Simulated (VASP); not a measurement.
PIr2, 3 atoms in the cell. Symmetry: Fm-3m, No. 225, cubic system. The conventional cell has a = 5.535 Å, b = 5.535 Å, c = 5.535 Å, α = 90.00°, β = 90.00°, γ = 90.00°. P (site symmetry m-3m) has 8 Ir at 2.40 Å as nearest neighbours. Around Ir (site symmetry -43m) lie 4 P at 2.40 Å. 

| Property | Result |
| --- | --- |
| Program | VASP 6.6.1 |
| Task | relaxation of cell and atoms |
| Functional | PBE |
| Potentials or basis | VASP PAW PBE potentials, release 64 (P, Ir) |
| Cutoff | 600 eV |
| k mesh | 6 × 6 × 6 |
| Occupations | gaussian, width 0.1 eV |
| Spin | no spin polarisation |
| Dipole correction | no |
| Further INCAR settings | ALGO = Fast; EDIFF = 1e-07; IBRION = 2; EDIFFG = -0.05; NSW = 100; ISIF = 3 |

Potentials or basis: VASP PAW PBE potentials, release 64 (P, Ir).

The run is started by

```sh
$ cat potpaw_PBE.64/P/POTCAR potpaw_PBE.64/Ir/POTCAR > POTCAR
$ mpirun -np 1 vasp_std > vasp.out
```

Hardware: 1 thread of Intel(R) Xeon(R) 6975P-C (Granite Rapids) (shared host).

Problem. How long does it take, and how much memory?

Solution. Wall time 25 s on 1 thread of Intel(R) Xeon(R) 6975P-C (Granite Rapids), on a shared host, peak memory 0.19 GiB. Counts: scf iterations 47, k points 16, ion steps 3.
